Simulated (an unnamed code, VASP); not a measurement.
# TaN in two plane-wave programs

Aim: how closely do two programs agree when they are given the same cell, functional and k mesh? The cell is taken from a series of runs on this material, whose earlier steps may have relaxed, scaled, displaced or heated it; both programs get it as it stands.

Calculated with the unnamed code; plane waves, with VASP 6.6.1 beside it; PBEsol.

## (1) The structure

Symmetry: P-6m2, No. 187, hexagonal system. Conventional cell: a = 2.938 Å, b = 2.938 Å, c = 2.883 Å, α = 90.00°, β = 90.00°, γ = 120.00°. Ta has 6 N at 2.23 Å nearest. N has 6 Ta at 2.23 Å nearest. Farther neighbours and most contacts between anions are not listed.

As a file:

```cif
data_structure
_symmetry_space_group_name_H-M 'P 1'
_symmetry_Int_Tables_number 1
_cell_length_a 2.9380
_cell_length_b 2.9380
_cell_length_c 2.8830
_cell_angle_alpha 90.000
_cell_angle_beta 90.000
_cell_angle_gamma 120.000
_cell_volume 21.55
loop_
_atom_site_label
_atom_site_type_symbol
_atom_site_fract_x
_atom_site_fract_y
_atom_site_fract_z
_atom_site_occupancy
Ta1 Ta 0.33333 0.66667 0.50000 1
N2 N 0.00000 0.00000 0.00000 1
```

## (2) VASP: single point, PBEsol

With cell and atoms fixed, the geometry can't cause a difference; cores, projectors, grids and the points listed under the comparison can.

Lines of VASP's logs that name or quote its potential files are left out.

INCAR

```
SYSTEM = TaN
PREC = Accurate
ENCUT = 600
EDIFF = 1E-06
NELM = 120
ISMEAR = 0
SIGMA = 0.1
LREAL = .FALSE.
ALGO = Normal
GGA = PS
NBANDS = 14
LASPH = .TRUE.
LORBIT = 11
LWAVE = .FALSE.
LCHARG = .FALSE.
ISIF = 2
GGA_COMPAT = .FALSE.
```

POSCAR

```
TaN
1.0
    2.9380000000      0.0000000000      0.0000000000
   -1.4690000000      2.5443826363      0.0000000000
    0.0000000000      0.0000000000      2.8830000000
Ta N
1 1
Direct
    0.3333333333      0.6666666667      0.5000000000
    1.0000000000      0.0000000000      0.0000000000
```

KPOINTS

```
Automatic mesh
0
Gamma
9 9 6
0 0 0
```

PAW data sets: Ta_pv and N (PBE family, release 64).

Started as:

```
$ mpirun -np 1 vasp_std
```

Numbers of over 12 decimals in the logs are rounded to 6 here.

Log:

```text
[banner, memory and clock lines left out]
running    1 mpi-ranks, on    1 nodes
 distrk:  each k-point on    1 cores,    1 groups
 distr:  one band on    1 cores,    1 groups

 POSCAR found type information on POSCAR TaN
 POSCAR found :  2 types and       2 ions
|                                                                             |
|               ----> ADVICE to this user running VASP <----                  |
|                                                                             |
|     You enforced a specific xc type in the INCAR file but a different       |
|     [... a line on the potential file left out ...]
|     I HOPE YOU KNOW WHAT YOU ARE DOING!                                     |
|                                                                             |

 LDA part: xc-table for (Slater+PW92), standard interpolation
 POSCAR, INCAR and KPOINTS ok, starting setup
 FFT: planning ... GRIDC
 FFT: planning ... GRID_SOFT
 FFT: planning ... GRID
 WAVECAR not read
 entering main loop
       N       E                     dE             d eps       ncg     rms          rms(c)
DAV:   1     0.101662425057E+03    0.10166E+03   -0.98862E+03  1344   0.136E+03
DAV:   2    -0.227652343131E+02   -0.12443E+03   -0.11654E+03  1692   0.349E+02
DAV:   3    -0.261263430457E+02   -0.33611E+01   -0.33424E+01  1542   0.548E+01
DAV:   4    -0.261433524413E+02   -0.17009E-01   -0.17006E-01  1608   0.414E+00
DAV:   5    -0.261434745968E+02   -0.12216E-03   -0.12215E-03  1554   0.325E-01    0.237E+01
DAV:   6    -0.239343927558E+02    0.22091E+01   -0.39655E+00  1616   0.246E+01    0.100E+01
DAV:   7    -0.238438635892E+02    0.90529E-01   -0.39934E-01  1704   0.628E+00    0.696E+00
DAV:   8    -0.238119498106E+02    0.31914E-01   -0.13882E-01  1764   0.356E+00    0.148E+00
DAV:   9    -0.238065873875E+02    0.53624E-02   -0.11973E-02  1536   0.994E-01    0.211E-01
DAV:  10    -0.238064983625E+02    0.89025E-04   -0.57072E-04  1806   0.294E-01    0.144E-01
DAV:  11    -0.238064531950E+02    0.45168E-04   -0.69256E-05  1584   0.860E-02    0.158E-02
DAV:  12    -0.238064532891E+02   -0.94073E-07   -0.51989E-06  1644   0.208E-02
   1 F= -.23806453E+02 E0= -.23806096E+02  d E =-.715496E-03
```

Parts of OUTCAR (step 2):

```text
ion  position               nearest neighbor table
   1  0.333  0.667  0.500-   2 2.23   2 2.23   2 2.23   2 2.23   2 2.23   2 2.23
   2  0.000  0.000  0.000-   1 2.23   1 2.23   1 2.23   1 2.23   1 2.23   1 2.23

  LATTYP: Found a hexagonal cell.
 ALAT       =     2.9380000000
 C/A-ratio  =     0.9812797822

 Subroutine GETGRP returns: Found 12 space group operations
 (whereof 12 operations were pure point group operations)

The static configuration has the point symmetry D_3h.

 Found     48 irreducible k-points:

   k-points           NKPTS =     48   k-points in BZ     NKDIM =     48   number of bands    NBANDS=     14

   dimension x,y,z NGX =    24 NGY =   24 NGZ =   24
   dimension x,y,z NGXF=    48 NGYF=   48 NGZF=   48

   ENCUT  =  600.0 eV  44.10 Ry    6.64 a.u.   5.87  5.87  5.76*2*pi/ulx,y,z

   NELECT =      16.0000    total number of electrons

 k-points in reciprocal lattice and weights: Automatic mesh
   0.00000000  0.00000000  0.00000000       0.002
   0.11111111 -0.00000000  0.00000000       0.012
   0.22222222 -0.00000000  0.00000000       0.012
   0.33333333 -0.00000000  0.00000000       0.012
   0.44444444 -0.00000000  0.00000000       0.012
   0.11111111  0.11111111  0.00000000       0.012
   0.22222222  0.11111111  0.00000000       0.025
   0.33333333  0.11111111  0.00000000       0.025
   0.44444444  0.11111111  0.00000000       0.012
[...]
0.33333333  0.22222222  0.50000000       0.025
   0.33333333  0.33333333  0.50000000       0.004

 average (electrostatic) potential at core
       1 -34.8242       2 -61.7512

 E-fermi :   8.2753

 k-point     1 :       0.0000    0.0000    0.0000
  band No.  band energies     occupation
    ...
      4      -9.6447      2.00000
      5       3.5298      2.00000
      6       3.5298      2.00000
      7       3.8653      2.00000
      8       5.1834      2.00000
      9      10.3066      0.00000
     10      11.6913      0.00000
     11      11.6913      0.00000
     12      12.0705      0.00000
     13      12.0705      0.00000
    ...

 k-point     2 :       0.1111   -0.0000    0.0000
  band No.  band energies     occupation
    ...
      4      -9.3903      2.00000
      5       2.8204      2.00000
      6       3.7205      2.00000
      7       4.2059      2.00000
      8       4.8286      2.00000
      9      11.0465      0.00000
     10      11.3207      0.00000
     11      11.7354      0.00000
     12      11.9416      0.00000
     13      12.3941      0.00000
    ...

 k-point     3 :       0.2222   -0.0000    0.0000
  band No.  band energies     occupation
    ...
      4      -8.7335      2.00000
      5       1.5502      2.00000
      6       4.0693      2.00000
      7       4.1793      2.00000
      8       4.8470      2.00000
      9      10.3238      0.00000
     10      11.6317      0.00000
     11      11.9868      0.00000
     12      12.9586      0.00000
     13      12.9612      0.00000
    ...

  Total       -0.5345158     -0.5345158     -0.6254707      0.0000000      0.0000000      0.0000000
  in kB      -39.7367420    -39.7367420    -46.4984705      0.0000000      0.0000000      0.0000000
  external PRESSURE =     -41.9906515 kB  Pullay stress =       0.0000000 kB

  energy-cutoff  :      600.00
  volume of cell :       21.55
      direct lattice vectors                 reciprocal lattice vectors
     2.938000000  0.000000000  0.000000000     0.340367597  0.196511324  0.000000000
    -1.469000000  2.544382636  0.000000000     0.000000000  0.393022648  0.000000000
     0.000000000  0.000000000  2.883000000     0.000000000  0.000000000  0.346860909

 POSITION                                       TOTAL-FORCE (eV/Angst)
 -----------------------------------------------------------------------------------
     -0.00000      1.69626      1.44150         0.000000      0.000000      0.000000
      0.00000      0.00000      0.00000        -0.000000     -0.000000      0.000000
 -----------------------------------------------------------------------------------
    total drift:                                0.000000     -0.000000     -0.000000

  FREE ENERGIE OF THE ION-ELECTRON SYSTEM (eV)
  ---------------------------------------------------
  free  energy   TOTEN  =       -23.8064532891 eV

  energy  without entropy=      -23.8057377929  energy(sigma->0) =      -23.80609554

 total charge
# of ion       s       p       d       tot
------------------------------------------
    1        0.305   6.267   2.436   9.008
    2        1.218   2.482   0.000   3.701
--------------------------------------------------
tot          1.523   8.749   2.436  12.709

[... 3 further parts left out ...]
```

The k-mesh is coarse for a metal.

The run ends at a pressure of -4.20 GPa.

## (3) the unnamed code: single point, PBEsol

The unnamed code runs on its PAW soft_1 files.

The same cell, functional, mesh and smearing now go to the unnamed code, which takes its cutoff from its data sets.

input.yaml

```yaml
crystal:
  lattice:
    - [2.938, 0.0, 0.0]
    - [-1.469, 2.5443826363, 0.0]
    - [0.0, 0.0, 2.883]
  atoms:
    - { symbol: Ta, position: [0.3333333333, 0.6666666667, 0.5] }
    - { symbol: "N", position: [0.0, 0.0, 0.0] }
kpoints:
  mp_grid: { grid: [9, 9, 6] }
hamiltonian:
  xc: pbesol
  pseudopotentials: { kind: paw, paw: { folder: soft_1 }, xc_functional: pbe }
scf:
  occupations: { method: gaussian, width: 0.1 }
output:
  forces: true
  stress: true
  eigenvalues: true
```

Started as:

```
$ dft run input.yaml --threads 4 --pin off --max-ram 12288MiB --backend cpu --events-out ev --progress --plain --runs-dir out
```

Log:

```text
Engine: dft, aarch64-unknown-linux-gnu
Pseudopotentials: kind: paw
Pseudopotential: Ta, paw, valence charge 13, recommended cutoff 420 eV (normal), soft_1/Ta.paw
Pseudopotential: N, paw, valence charge 5, recommended cutoff 420 eV (normal), soft_1/N.paw
Functional definition: PBEsol
  exchange = pbesol_x
  correlation = pbesol_c
Crystal: 2 atoms, lattice volume = 21.552 Å³
Basis set: ecut = 420 eV, 405 PW (Γ), exchange–correlation on 40×40×40 points (8 copies of the dense FFT grid, shifted against one another)
Bands: 13, of which v1, the nominal top of the filled ones, is band 9 counted from 1 (8 counted from 0)
Symmetry: 12 space group operations
Space group: P-6m2 (ITA 187), of the structure as read, at distance tolerance 2.8e-5 Å
k-points: 48 of 486 (time reversal used)
Non-local potential: Ta, projectors of the file, l = 0: 3, l = 1: 2, l = 2: 2, l = 3: 1
Non-local potential: N, projectors of the file, l = 0: 2, l = 1: 2, l = 2: 1
PAW form: soft (Blöchl's): semilocal exchange-correlation on the pseudo side does not see the compensation charge
PAW frozen core: Ta, regenerated for the run's functional, and the local potential with it (the file was generated under x = pbe(κ = 0.804, μ = 0.219515), c = pbe(β = 0.066725))
PAW frozen core: N, regenerated for the run's functional, and the local potential with it (the file was generated under x = pbe(κ = 0.804, μ = 0.219515), c = pbe(β = 0.066725))
PAW one-centre angular grid: Ta, 590 points (default); XC on 64 Gauss nodes
PAW one-centre angular grid: N, 110 points (default); XC on 64 Gauss nodes
Initial density: superposition of atomic densities (chi_scale 0.1, normalization cell, long waves kept (reshape's long-wave potential 0.00 eV rms))
Initial wavefunctions: pseudopotential atomic-orbital guess
Functional: x = pbesol(κ = 0.804, μ = 0.123457), c = pbesol(β = 0.046)
SCF iter   1: F=—  HF=-10188.577257 eV  |F-HF|=—  |Δ(HF+E_count)|=         —  Δρ=4.82e-2  dr2=2.74e-1  ethr=3.10e-3  ⟨swp⟩=5.1  Hψ=2994  notcnv=0
preconditioner: auto → none  [insulator: Δε(μ)=0.138 eV  Ē_g=11.151 eV  σ=0.100 eV  W_gap=0.66  n_scr=8 (ndim 8)  ℏωp=25.3 eV  f_vac=0.000  D(μ)=0.13/eV (n_scr^D=0)  ε∞_Penn≈6.1]
SCF iter   2: F=—  HF=-10188.554685 eV  |F-HF|=—  |Δ(HF+E_count)|=   2.26e-2  Δρ=2.37e-2  dr2=5.70e-2  ethr=1.52e-3  ⟨swp⟩=2.0  Hψ=1181  notcnv=0
SCF iter   3: F=—  HF=-10188.556765 eV  |F-HF|=—  |Δ(HF+E_count)|=   2.08e-3  Δρ=2.12e-3  dr2=5.74e-4  ethr=3.16e-4  ⟨swp⟩=1.0  Hψ=625  notcnv=0
SCF iter   4: F=—  HF=-10188.556758 eV  |F-HF|=—  |Δ(HF+E_count)|=   7.24e-6  Δρ=2.11e-4  dr2=6.06e-6  ethr=3.19e-6  ⟨swp⟩=2.5  Hψ=869  notcnv=0
SCF iter   5: F=—  HF=-10188.556757 eV  |F-HF|=—  |Δ(HF+E_count)|=   8.90e-7  Δρ=3.92e-5  dr2=1.80e-7  ethr=3.36e-8  ⟨swp⟩=2.1  Hψ=866  notcnv=0
SCF iter   6: F=-10188.556757 eV  HF=-10188.556757 eV  |F-HF|=1.31e-9  |Δ(HF+E_count)|=   2.54e-8  Δρ=7.70e-6  dr2=2.89e-9  ethr=5.56e-10  ⟨swp⟩=5.2  Hψ=2737  notcnv=0
SCF 1 converged in 6 iterations: F = -10188.556757 eV  dr2 = 2.89e-9
  greatest PAW one-centre occupation: 0.999 electrons in one spin orbital (limit 2), on the Ta atom at site 0 (counted from 0), in its partial waves of l = 0
SCF converged after 6 iterations
Free energy (F): -10188.556757 eV
Harris-Foulkes:  -10188.556757 eV  (|F-HF|=1.31e-9)
Internal energy: -10188.556076 eV  (E = F + TS)
E sigma→0 (E₀):  -10188.556417 eV
Entropy (-TS):   -0.000681 eV (-0.340 meV/atom)
Fermi energy:    20.152285 eV
--- Per-component energies (eV) ---
  E_band       = -56.357929
  E_kinetic    = 522.680951
  E_local      = -590.666255  (includes V_loc(G=0)·N_el)
  E_nonlocal   = 26.338145
  E_hartree    = 210.200637
  E_xc         = -378.832091
  E_vxc        = -309.955361  (∫ρ·V_xc dr)
  E_paw        = -8304.497097  (= ΣΔE_a)
  E_vpaw       = -125.157248  (= ΣTr[D̂ρ^β])
  E_aug_tail   = 0.000944  (compensation charges beyond the density's cutoff)
  E_ewald      = -1674.023123
  E_core_change = 0.241812  (= ΣΔE_core)
  E_smearing   = -0.000681  (= −TS)
  E_closure    = -0.000000  (closes the sum)
  Σ components = -10188.556757   (vs F -10188.556757, Δ=0.00e0)
--- Forces (eV/Å), atoms counted from 1 ---
  atom   1  Ta     0.00000000     0.00000000     0.00000000
  atom   2  N      0.00000000     0.00000000     0.00000000
  max |Σ_I F_I| component: 7.40e-16 eV/Å
--- Stress (GPa, compression-positive) ---
       -4.624131       0.000000       0.000000
        0.000000      -4.624131       0.000000
        0.000000       0.000000      -5.521870
  P = ⅓ Tr σ = -4.9234 GPa (-49.234 kbar)
--- Band table (eV; the first three rows and the last of 48) ---
  k-point 0: bands = [... 5 lower, 15.3983, 15.3983, 15.7460, 17.0407, 22.1496, 23.5562, 23.5562, 23.9592]
  k-point 1: bands = [... 5 lower, 14.1585, 15.6132, 15.6132, 18.3995, 21.6160, 21.6160, 23.0512, 24.8760]
  k-point 2: bands = [... 5 lower, 11.8106, 16.0376, 16.0376, 20.1804, 20.1804, 20.9453, 24.0366, 24.0366]
  k-point 47: bands = [... 5 lower, 11.7134, 13.4030, 16.0767, 19.6107, 24.4280, 25.0208, 26.7061, 27.5388]
```

Run time: 1.1 s. Hardware: 4 threads of Arm Neoverse V1, shared host; peak memory 0.28 GiB.

The run ends at a pressure of -4.92 GPa.

## (4) Comparison

Known differences besides the potentials themselves: the data sets hold 18 valence electrons in the unnamed code (on its PAW soft_1 files) and 16 in VASP; the cutoff is 420 eV in the unnamed code and 600 eV in VASP; the unnamed code makes its cores anew for this functional, VASP keeps those of its PBE data sets. Total energies have different zeros and are not compared.

Compared:

| quantity | unnamed code | VASP | difference |
| --- | --- | --- | --- |
| pressure (GPa) | -4.92 | -4.20 | -0.72 |

## (5) What came out

| Property | Result |
| --- | --- |
| difference in pressure (single point, PBEsol) | -0.72 GPa |

**Reading.** The difference in pressure is -0.72 GPa (single point, PBEsol), within the 1 GPa picked in this series as the mark of a large difference. The data sets hold unlike numbers of valence electrons (18 in the unnamed code and 16 in VASP), so part of the differences may come from the potentials. Such differences can come from data sets, numerical settings and the points named under the comparisons, not from the functional's error against experiment.

[Lines on the potential files, build, host, timing and source positions are cut from VASP's logs without a mark.]

[Logs are printed without paths, hosts, clocks, repeated set-up lines and the standing remarks that a program may print on its own settings, such as how far it seeks lower states.]

[Hosts, paths, dates, database ids (printed as entryN), source tags and the programs' standing remarks are cut or masked in the printed files.]

[VASP runs that did not converge can be left out without a line of their own.]
